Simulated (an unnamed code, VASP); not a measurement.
## Cross-check of C (amorphous carbon) between VASP and the unnamed code

One calculation is typed for both programs; each brings its own data sets. How far apart do they land? Of the first pair: The structure shown is the start of the unnamed-code relaxation below; VASP solves that cell, so the two are compared at the walk's first step.

Main program and level: unnamed code; plane waves, with VASP 6.6.1 beside it; revPBE.

## (1) Set-up

The cell holds 160 atoms: 160 C. Its edges and angles: a = 10.683 Å, b = 11.049 Å, c = 10.966 Å, α = 88.7°, β = 90.3°, γ = 85.9°. As first built, before any earlier steps moved the atoms or strained the cell (in the runner's words): 160 atoms (160 C) placed at random at 2.49 g/cm^3, melted at 5500 K for 10 ps at fixed volume with the LCBOP (Los and Fasolino, Phys. Rev. B 68, 024107 (2003)). Quenched from 5500 K to 700 K at 500 K/ps and fixed volume, held 5 ps.

## (2) the unnamed code: relaxation, revPBE

The unnamed code runs on its default PAW (the set named soft_2) files.

The two programs are compared at the cell with which this relaxation starts, whose forces are those of its first step.

input.yaml reads:

```yaml
crystal:
  lattice:
    - [10.6755, 0.38683, -0.02635]
    - [0.38296, 11.04141, 0.12623]
    - [-0.02609, 0.12623, 10.9651]
  atoms:
    - { symbol: C, position: [0.69902, 0.6327, 0.1905] }
    - { symbol: C, position: [0.82086, 0.07818, 0.80726] }
    - { symbol: C, position: [0.17544, 0.1261, 0.89708] }
    - { symbol: C, position: [0.62093, 0.26778, 0.46602] }
    - { symbol: C, position: [0.17744, 0.24583, 0.68747] }
    - { symbol: C, position: [0.3723, 0.84636, 0.04077] }
    - { symbol: C, position: [0.5885, 0.62301, 0.63386] }
    - { symbol: C, position: [0.23325, 0.74207, 0.26349] }
    - { symbol: C, position: [0.43021, 0.65866, 0.30905] }
    - { symbol: C, position: [0.1681, 0.08122, 0.12777] }
    - { symbol: C, position: [0.46798, 0.59299, 0.67336] }
    - { symbol: C, position: [0.59852, 0.1162, 0.96866] }
    - { symbol: C, position: [0.74268, 0.98241, 0.56169] }
    - { symbol: C, position: [0.62683, 0.7982, 0.49262] }
    - { symbol: C, position: [0.66102, 0.89022, 0.0454] }
    - { symbol: C, position: [0.95018, 0.55416, 0.76053] }
    - { symbol: C, position: [0.95074, 0.0837, 0.56292] }
    - { symbol: C, position: [0.80907, 0.09445, 0.38213] }
    - { symbol: C, position: [0.78633, 0.33658, 0.78926] }
    - { symbol: C, position: [0.12579, 0.44358, 0.57144] }
    - { symbol: C, position: [0.4021, 0.79072, 0.56599] }
    - { symbol: C, position: [0.91261, 0.98338, 0.76684] }
    - { symbol: C, position: [0.47576, 0.7549, 0.98338] }
    - { symbol: C, position: [0.47859, 0.98733, 0.75357] }
    - { symbol: C, position: [0.13717, 0.18373, 0.47417] }
    - { symbol: C, position: [0.50917, 0.35766, 0.01293] }
    - { symbol: C, position: [0.18453, 0.28977, 0.26069] }
    - { symbol: C, position: [0.34046, 0.01019, 0.76395] }
    - { symbol: C, position: [0.55867, 0.29302, 0.12489] }
    - { symbol: C, position: [0.53674, 0.04051, 0.65657] }
[... 124 atom lines left out ...]
    - { symbol: C, position: [0.37811, 0.29937, 0.96798] }
    - { symbol: C, position: [0.6733, 0.35677, 0.85066] }
    - { symbol: C, position: [0.245, 0.83925, 0.0002] }
    - { symbol: C, position: [0.19926, 0.16221, 0.34712] }
    - { symbol: C, position: [0.8047, 0.31118, 0.56821] }
    - { symbol: C, position: [0.2566, 0.96102, 0.67559] }
kpoints:
  mp_grid: { grid: [1, 1, 1] }
hamiltonian:
  xc: revpbe
scf:
  occupations: { method: gaussian, width: 0.05 }
output:
  forces: true
  eigenvalues: true
  stress: true
relax:
  f_tol: 0.05
  max_steps: 70
```

Started as:

```sh
> dft run input.yaml --threads 4 --pin off --max-ram 8192MiB --backend cpu --events-out ev --progress --plain --runs-dir out
```

Numbers of over 12 decimals in the logs are rounded to 6 here.

What it wrote:

```text
Warning: output.stress: scf.convergence.dr2_threshold = 1e-7 eV (the SCF's general default) is looser than the 1.08e-8 eV advised for a printed stress (1e-10 eV for each atom of the cell: 160, of which 108 are counted). What an SCF threshold leaves in a stress goes as its square root, and in the free energy as the threshold itself, and one threshold admits the most on a small cell: [figures from the program's tests c [...]
Engine: dft, aarch64-unknown-linux-gnu
Pseudopotentials: kind: paw
Pseudopotential: C, paw, valence charge 4, recommended cutoff 420 eV (normal), C.paw
Functional definition: revPBE
  parameter kappa = 1.245
  parameter beta = 0.066725
  exchange = pbe_x(kappa = kappa, mu = beta*pi^2/3)
  correlation = pbe_c(beta = beta)
Crystal: 160 atoms, lattice volume = 1290.680 Å³
Basis set: ecut = 420 eV, 25247 PW (Γ), exchange–correlation on 144×150×150 points (8 copies of the dense FFT grid, shifted against one another)
Bands: 480, of which v1, the nominal top of the filled ones, is band 320 counted from 1 (319 counted from 0)
Symmetry: 1 space group operations
Space group: P1 (ITA 1), of the structure as read, at distance tolerance 1.1e-4 Å
k-points: 1
Non-local potential: C, projectors of the file, l = 0: 2, l = 1: 2, l = 2: 1
PAW form: soft (Blöchl's): semilocal exchange-correlation on the pseudo side does not see the compensation charge
PAW frozen core: C, regenerated for the run's functional, and the local potential with it (the file was generated under x = pbe(κ = 0.804, μ = 0.219515), c = pbe(β = 0.066725))
PAW one-centre angular grid: C, 110 points (default); XC on 64 Gauss nodes
Initial density: superposition of atomic densities (neutral atoms: chi_scale 0, normalization atom), corrected by the library's trained network
Initial wavefunctions: pseudopotential atomic-orbital guess
Functional: x = revpbe(κ = 1.245, μ = 0.219515), c = pbe(β = 0.066725)
SCF iter   1: F=—  HF=-40160.011107 eV  |F-HF|=—  |Δ(HF+E_count)|=         —  Δρ=1.45e-2  dr2=4.26e0  ethr=1.77e-3  ⟨swp⟩=5.0  Hψ=1934  notcnv=0  defer=123
preconditioner: auto → Resta (q_TF=auto, 2.427 Å⁻¹)  ε∞=4.3  [insulator: Δε(μ)=0.252 eV  Ē_g=14.501 eV  σ=0.050 eV  W_gap=1.00  n_scr=302 (ndim 8)  ℏωp=26.1 eV  f_vac=0.011  D(μ)=0.08/eV (n_scr^D=0)  ε∞_Penn≈4.3]
SCF iter   2: F=—  HF=-40159.631200 eV  |F-HF|=—  |Δ(HF+E_count)|=   3.80e-1  Δρ=8.81e-3  dr2=2.39e0  ethr=6.65e-4  ⟨swp⟩=2.0  Hψ=563  notcnv=0  defer=148
SCF iter   3: F=—  HF=-40159.527019 eV  |F-HF|=—  |Δ(HF+E_count)|=   1.04e-1  Δρ=5.73e-3  dr2=9.78e-1  ethr=3.74e-4  ⟨swp⟩=2.0  Hψ=392  notcnv=0  defer=148
SCF iter   4: F=—  HF=-40159.484535 eV  |F-HF|=—  |Δ(HF+E_count)|=   4.25e-2  Δρ=3.01e-3  dr2=1.68e-1  ethr=1.53e-4  ⟨swp⟩=2.0  Hψ=355  notcnv=0  defer=148
SCF iter   5: F=—  HF=-40159.477387 eV  |F-HF|=—  |Δ(HF+E_count)|=   7.15e-3  Δρ=1.31e-3  dr2=5.26e-2  ethr=2.62e-5  ⟨swp⟩=2.0  Hψ=544  notcnv=0  defer=148
SCF iter   6: F=—  HF=-40159.475983 eV  |F-HF|=—  |Δ(HF+E_count)|=   1.40e-3  Δρ=4.86e-4  dr2=4.20e-3  ethr=8.22e-6  ⟨swp⟩=1.0  Hψ=480  notcnv=0  defer=148
SCF iter   7: F=—  HF=-40159.477275 eV  |F-HF|=—  |Δ(HF+E_count)|=   1.29e-3  Δρ=2.91e-4  dr2=1.64e-3  ethr=6.57e-7  ⟨swp⟩=2.0  Hψ=551  notcnv=0  defer=148
SCF iter   8: F=—  HF=-40159.477986 eV  |F-HF|=—  |Δ(HF+E_count)|=   7.11e-4  Δρ=1.74e-4  dr2=9.70e-4  ethr=2.56e-7  ⟨swp⟩=3.0  Hψ=666  notcnv=0  defer=148
SCF iter   9: F=—  HF=-40159.478199 eV  |F-HF|=—  |Δ(HF+E_count)|=   2.12e-4  Δρ=6.91e-5  dr2=1.20e-4  ethr=1.52e-7  ⟨swp⟩=2.0  Hψ=380  notcnv=0  defer=148
SCF iter  10: F=-40159.478283 eV  HF=-40159.478262 eV  |F-HF|=2.05e-5  |Δ(HF+E_count)|=   6.38e-5  Δρ=3.53e-5  dr2=2.07e-5  ethr=9.77e-9  ⟨swp⟩=19.0  Hψ=3066  notcnv=0
SCF 1 converged in 10 iterations: F = -40159.478283 eV  dr2 = 2.07e-5
  greatest PAW one-centre occupation: 0.702 electrons in one spin orbital (limit 2), on the C atom at site 147 (counted from 0), in its partial waves of l = 0
[...]
- { symbol: C, position: [0.596454, 0.984934, 0.959666] }
    - { symbol: C, position: [0.863701, 0.755803, 0.074410] }
    - { symbol: C, position: [0.299922, 0.117251, 0.137031] }
    - { symbol: C, position: [0.907067, 0.625068, 0.065553] }
    - { symbol: C, position: [0.510287, 0.550240, 0.336470] }
    - { symbol: C, position: [0.264415, 0.603773, 0.020560] }
    - { symbol: C, position: [0.310048, 0.099060, 0.861521] }
    - { symbol: C, position: [0.501604, 0.777862, 0.468815] }
    - { symbol: C, position: [0.103394, 0.091309, 0.00838546] }
    - { symbol: C, position: [0.900352, 0.396055, 0.063438] }
    - { symbol: C, position: [0.344938, 0.138480, 0.517911] }
    - { symbol: C, position: [0.043204, 0.725899, 0.651511] }
    - { symbol: C, position: [0.211131, 0.820490, 0.874496] }
    - { symbol: C, position: [0.476953, 0.774280, 0.335268] }
    - { symbol: C, position: [0.291061, 0.607166, 0.889985] }
    - { symbol: C, position: [0.923802, 0.617643, 0.439391] }
    - { symbol: C, position: [0.052989, 0.306997, 0.207876] }
    - { symbol: C, position: [0.775999, 0.182995, 0.092620] }
    - { symbol: C, position: [0.261416, 0.714476, 0.822964] }
    - { symbol: C, position: [0.132425, 0.081995, 0.251215] }
    - { symbol: C, position: [0.121617, 0.964438, 0.711787] }
    - { symbol: C, position: [0.211959, 0.433928, 0.795694] }
    - { symbol: C, position: [0.039936, 0.558113, 0.247784] }
    - { symbol: C, position: [0.230040, 0.730644, 0.396242] }
[...]
- { symbol: C, position: [0.901611, 0.775775, 0.831495] }
    - { symbol: C, position: [0.016004, 0.047392, 0.304491] }
    - { symbol: C, position: [0.378869, 0.298317, 0.967462] }
    - { symbol: C, position: [0.672412, 0.357419, 0.850506] }
    - { symbol: C, position: [0.243427, 0.839722, 0.000491416] }
    - { symbol: C, position: [0.199424, 0.162530, 0.346912] }
    - { symbol: C, position: [0.804228, 0.312090, 0.568642] }
    - { symbol: C, position: [0.256576, 0.960914, 0.675009] }
```

Wall time 2 min (4 threads of Arm Neoverse V1, shared host); peak memory 1.9 GiB.

Reading the cycles: dr2 is the Hartree energy of the density residual (eV), the measure of convergence; HF is the Harris–Foulkes estimate of the energy, which meets the free energy F at convergence.

## (3) VASP: single point, revPBE, start cell, pair 1

The same cell, functional, mesh and smearing now go to VASP, with its own data sets.

Lines of VASP's logs that name or quote its potential files are left out.

INCAR reads:

```
SYSTEM = C
PREC = Accurate
ENCUT = 520
EDIFF = 1E-06
NELM = 120
ISMEAR = 0
SIGMA = 0.05
LREAL = Auto
ALGO = Normal
GGA = RE
NBANDS = 432
LORBIT = 11
LWAVE = .FALSE.
LCHARG = .FALSE.
ISIF = 2
LASPH = .TRUE.
GGA_COMPAT = .FALSE.
EFERMI = MIDGAP
```

POSCAR reads:

```
C
1.0
   10.6755000000      0.3868300000     -0.0263500000
    0.3829600000     11.0414100000      0.1262300000
   -0.0260900000      0.1262300000     10.9651000000
C
160
Direct
    0.6990185972      0.6326956243      0.1905002208
    0.8208627109      0.0781843576      0.8072576193
    0.1754404525      0.1260976247      0.8970830683
    0.6209272651      0.2677811041      0.4660203213
    0.1774431144      0.2458273640      0.6874670398
    0.3722955056      0.8463627587      0.0407724157
    0.5885015752      0.6230125944      0.6338623575
    0.2332528574      0.7420710471      0.2634882112
    0.4302113768      0.6586631254      0.3090526328
    0.1680980471      0.0812166752      0.1277669517
    0.4679757910      0.5929926056      0.6733616388
    0.5985174354      0.1161990163      0.9686645022
    0.7426846717      0.9824112565      0.5616875330
    0.6268347533      0.7981985734      0.4926230030
    0.6610244556      0.8902182529      0.0454027546
    0.9501775046      0.5541630245      0.7605297880
    0.9507407439      0.0837001273      0.5629211363
    0.8090673158      0.0944528092      0.3821302264
    0.7863328156      0.3365778800      0.7892617162
    0.1257867938      0.4435763851      0.5714422883
    0.4021030475      0.7907241048      0.5659941370
    0.9126141799      0.9833775579      0.7668434975
    0.4757585955      0.7548972832      0.9833786792
    0.4785866456      0.9873326938      0.7535708523
    0.1371653041      0.1837343116      0.4741700052
    0.5091720912      0.3576630992      0.0129290997
    0.1845280857      0.2897738777      0.2606892923
    0.3404646834      0.0101857162      0.7639497589
    0.5586665177      0.2930174809      0.1248901758
    0.5367445050      0.0405104595      0.6565676175
[... 124 atom lines left out ...]
    0.3781095463      0.2993682908      0.9679778504
    0.6732953262      0.3567723657      0.8506630998
    0.2450008134      0.8392497706      0.0002022118
    0.1992634731      0.1622077527      0.3471172272
    0.8046980725      0.3111824479      0.5682139911
    0.2565961745      0.9610240652      0.6755935871
```

KPOINTS reads:

```
Automatic mesh
0
Gamma
1 1 1
0 0 0
```

PAW data sets: C (PBE family, release 64).

Started as:

```sh
> export OMP_NUM_THREADS=3
> mpirun -np 1 vasp_gam
```

What it wrote:

```text
[banner, memory and clock lines left out]
running    1 mpi-ranks, on    1 nodes
[...]
Offloading initialized ...    1 GPUs detected
[...]
|                                                                             |
|               ----> ADVICE to this user running VASP <----                  |
|                                                                             |
|     You enforced a specific xc type in the INCAR file but a different       |
|     [... a line on the potential file left out ...]
|     I HOPE YOU KNOW WHAT YOU ARE DOING!                                     |
|                                                                             |

 LDA part: xc-table for (Slater+PW92), standard interpolation
 POSCAR, INCAR and KPOINTS ok, starting setup
[...]
entering main loop
       N       E                     dE             d eps       ncg     rms          rms(c)
DAV:   1     0.446952521813E+04    0.44695E+04   -0.37693E+05   864   0.149E+03
DAV:   2    -0.915755732590E+03   -0.53853E+04   -0.50534E+04  1088   0.341E+02
DAV:   3    -0.133551934894E+04   -0.41976E+03   -0.40492E+03  1024   0.932E+01
DAV:   4    -0.134763377711E+04   -0.12114E+02   -0.11997E+02  1016   0.167E+01
[...]
DAV:  18    -0.127639713012E+04   -0.10344E-04   -0.14166E-05   960   0.618E-03    0.481E-03
DAV:  19    -0.127639713277E+04   -0.26495E-05   -0.46888E-06   896   0.347E-03    0.187E-03
DAV:  20    -0.127639713313E+04   -0.35989E-06   -0.66358E-07   528   0.143E-03
   1 F= -.12763971E+04 E0= -.12763968E+04  d E =-.636349E-03
```

Hardware: 1 × NVIDIA H100 80GB HBM3 (shared with other runs) with 1 MPI rank × 3 threads of AMD EPYC 7R13 (Zen 3), shared host.

From OUTCAR (step 3):

```text
  FREE ENERGIE OF THE ION-ELECTRON SYSTEM (eV)
  ---------------------------------------------------
  free  energy   TOTEN  =     -1276.3971331282 eV

  energy  without entropy=    -1276.3964967790  energy(sigma->0) =    -1276.39681495
```

The run ends at a pressure of 3.44 GPa, with forces up to 0.44 eV/Å.

## (4) Differences

Known differences besides the potentials themselves: the cutoff is 420 eV in the unnamed code and 520 eV in VASP (PREC = Accurate, projectors in real space); the unnamed code makes its cores anew for this functional, VASP keeps those of its PBE data sets. Total energies have different zeros and are not compared.

Forces on 10 of the 160 atoms, those with the largest forces and the largest differences (eV/Å; atoms numbered as in POSCAR):

| atom | unnamed code x, y, z | VASP x, y, z |
| --- | --- | --- |
| C35 | -0.402, -0.007, -0.036 | -0.442, -0.011, -0.034 |
| C43 | 0.176, 0.326, 0.122 | 0.168, 0.370, 0.112 |
| C48 | -0.144, 0.016, 0.032 | -0.151, -0.009, -0.018 |
| C53 | -0.176, 0.075, -0.025 | -0.209, 0.110, 0.018 |
| C61 | -0.366, -0.082, -0.175 | -0.398, -0.067, -0.173 |
| C71 | 0.304, 0.000, 0.089 | 0.334, 0.014, 0.095 |
| C83 | 0.071, 0.029, 0.180 | 0.084, 0.043, 0.238 |
| C84 | -0.016, -0.226, -0.271 | -0.016, -0.219, -0.296 |
| C121 | -0.124, -0.250, -0.243 | -0.135, -0.257, -0.245 |
| C130 | 0.056, 0.150, 0.335 | 0.048, 0.150, 0.339 |

The forces differ by 17 meV/Å r.m.s., which is 15.2 % of the r.m.s. force of 0.109 eV/Å (both taken over all components).

## (5) the unnamed code: relaxation, revPBE

This run makes the geometry at which the two programs are then compared.

The structure compared here is the end of the unnamed-code relaxation.

This is the run of step 2 again, met here at its other cell.

## (6) VASP: single point, revPBE, relaxed atoms in a fixed cell, pair 2

The same cell, functional, mesh and smearing now go to VASP, with its own data sets.

INCAR: that of step 3 with these lines changed.

```diff
@@ -2,3 +2,3 @@
 PREC = Accurate
-ENCUT = 520
+ENCUT = 600
 EDIFF = 1E-06
```

POSCAR reads:

```
C
1.0
   10.6755000000      0.3868300000     -0.0263500000
    0.3829600000     11.0414100000      0.1262300000
   -0.0260900000      0.1262300000     10.9651000000
C
160
Direct
    0.6984300000      0.6336900000      0.1897600000
    0.8188300000      0.0792900000      0.8086800000
    0.1753700000      0.1254300000      0.8971000000
    0.6210800000      0.2679900000      0.4651700000
    0.1781100000      0.2456000000      0.6874800000
    0.3714200000      0.8465700000      0.0413400000
    0.5903800000      0.6220000000      0.6327100000
    0.2330400000      0.7419500000      0.2633800000
    0.4297200000      0.6574100000      0.3092500000
    0.1685200000      0.0811700000      0.1274200000
    0.4691100000      0.5919700000      0.6723600000
    0.5982700000      0.1154000000      0.9681500000
    0.7431400000      0.9828300000      0.5614900000
    0.6276200000      0.7983400000      0.4915400000
    0.6598300000      0.8900600000      0.0462700000
    0.9509000000      0.5549800000      0.7603600000
    0.9503200000      0.0849100000      0.5635800000
    0.8088300000      0.0951900000      0.3821300000
    0.7857600000      0.3378600000      0.7884000000
    0.1275800000      0.4435900000      0.5716900000
    0.4033600000      0.7906600000      0.5667800000
    0.9108100000      0.9841200000      0.7676400000
    0.4744800000      0.7549900000      0.9835500000
    0.4790200000      0.9862800000      0.7536300000
    0.1370500000      0.1842700000      0.4736700000
    0.5079000000      0.3577800000      0.0127500000
    0.1854700000      0.2898500000      0.2608400000
    0.3403800000      0.0092800000      0.7639700000
    0.5573400000      0.2925800000      0.1246600000
    0.5370300000      0.0397400000      0.6567400000
[... 124 atom lines left out ...]
    0.3788700000      0.2983200000      0.9674600000
    0.6724100000      0.3574200000      0.8505100000
    0.2434300000      0.8397200000      0.0004900000
    0.1994200000      0.1625300000      0.3469100000
    0.8042300000      0.3120900000      0.5686400000
    0.2565800000      0.9609100000      0.6750100000
```

KPOINTS is that of step 3.

What it wrote:

```text
[banner, memory and clock lines left out]
running    1 mpi-ranks, on    1 nodes
[...]
Offloading initialized ...    1 GPUs detected
[...]
[... a notice as in an earlier step ...]

 LDA part: xc-table for (Slater+PW92), standard interpolation
 POSCAR, INCAR and KPOINTS ok, starting setup
[...]
entering main loop
       N       E                     dE             d eps       ncg     rms          rms(c)
DAV:   1     0.480565493247E+04    0.48057E+04   -0.40880E+05   872   0.167E+03
DAV:   2    -0.889694027019E+03   -0.56953E+04   -0.53503E+04  1112   0.357E+02
DAV:   3    -0.133436864737E+04   -0.44467E+03   -0.42846E+03  1024   0.968E+01
DAV:   4    -0.134715550241E+04   -0.12787E+02   -0.12647E+02  1024   0.174E+01
[...]
DAV:  18    -0.127685105691E+04   -0.92432E-05   -0.12729E-05   968   0.594E-03    0.457E-03
DAV:  19    -0.127685105930E+04   -0.23940E-05   -0.42632E-06   840   0.338E-03    0.177E-03
DAV:  20    -0.127685105963E+04   -0.32686E-06   -0.63829E-07   528   0.140E-03
   1 F= -.12768511E+04 E0= -.12768509E+04  d E =-.395887E-03
```

Hardware: 1 × NVIDIA H100 80GB HBM3 (shared with other runs) with 1 MPI rank × 3 threads of AMD EPYC 7R13 (Zen 3), shared host.

Parts of OUTCAR (step 6):

```text
  FREE ENERGIE OF THE ION-ELECTRON SYSTEM (eV)
  ---------------------------------------------------
  free  energy   TOTEN  =     -1276.8510596290 eV

  energy  without entropy=    -1276.8506637425  energy(sigma->0) =    -1276.85086169
```

The run ends at a pressure of 2.27 GPa, with forces up to 0.066 eV/Å.

## (7) Side by side

What differs besides the data sets and the points named for the pairs above, as far as they apply: the cutoff is 420 eV in the unnamed code and 600 eV in VASP (PREC = Accurate, projectors in real space). Total energies have different zeros and are not compared.

The two programs side by side:

```csv
quantity,unnamed code,VASP,difference
pressure (GPa),2.37,2.27,+0.10
gap on the k mesh (eV),0.224,0.224,0.000
```

The largest component of a force difference here is 63 meV/Å. A gap on the mesh is an upper bound, since the band edges may lie between its points.

## (8) Summary of results

| Quantity | Value |
| --- | --- |
| r.m.s. force difference (single point, revPBE, start cell, pair 1) | 17 meV/Å |
| r.m.s. force difference (single point, revPBE, relaxed atoms in a fixed cell, pair 2) | 16 meV/Å |

In words: The r.m.s. force difference is 17 meV/Å (single point, revPBE, start cell, pair 1), beyond the 12 meV/Å picked in this series as the mark of a large difference. What causes the difference of the single point, revPBE, start cell, pair 1 pair stays open here. What causes the difference of the single point, revPBE, relaxed atoms in a fixed cell, pair 2 pair stays open here. How closely two codes agree says nothing of how well the functional describes the real material.

[Lines on the potential files, build, host, timing and source positions are cut from VASP's logs without a mark.]

[Logs are printed without paths, hosts, clocks, repeated set-up lines and the standing remarks that a program may print on its own settings, such as how far it seeks lower states.]

[Hosts, paths, dates, database ids (printed as entryN), source tags and the programs' standing remarks are cut or masked in the printed files.]

[VASP runs that did not converge can be left out without a line of their own.]
